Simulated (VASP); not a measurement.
A run of VASP 6.6.1:

The input INCAR:

```
ALGO = Normal ; EDIFF = 1E-7
ENCUT = 520 ; GGA = PS
ISIF = 2 ; ISMEAR = -1
LASPH = True ; LCHARG = False
LREAL = False ; LWAVE = False
NBANDS = 32 ; NELM = 80
PREC = Accurate ; SIGMA = 0.1
```

Contents of KPOINTS:

```
k-points
0
Gamma
  5 5 5
```

File POSCAR:

```
Zr3Cu
1.0
    4.2481243360      0.0000000000      0.0000000000
    0.0000000000      4.2481243360      0.0000000000
    0.0000000000      0.0000000000      4.2481243360
Zr Cu
3 1
Direct
    0.5000000000      0.5000000000      0.0000000000
    0.0000000000      0.5000000000      0.5000000000
    0.5000000000      0.0000000000      0.5000000000
    0.0000000000      0.0000000000      0.0000000000
```

Potentials or basis: VASP PAW PBE potentials, release 64 (Zr_sv, Cu).

The run is started by

```console
$ cat potpaw_PBE.64/Zr_sv/POTCAR potpaw_PBE.64/Cu/POTCAR > POTCAR
$ mpirun -np 1 vasp_std > vasp.out
```

Hardware: 1 thread of AMD EPYC 7R43 64-Core Processor (Zen 3), on a shared host.

Problem. How long does it take, and how much memory?

Solution. Run time: 50 s on 1 thread of AMD EPYC 7R43 64-Core Processor (Zen 3) (shared host), peak memory 0.15 GiB. Counts: scf iterations 26, k points 10.
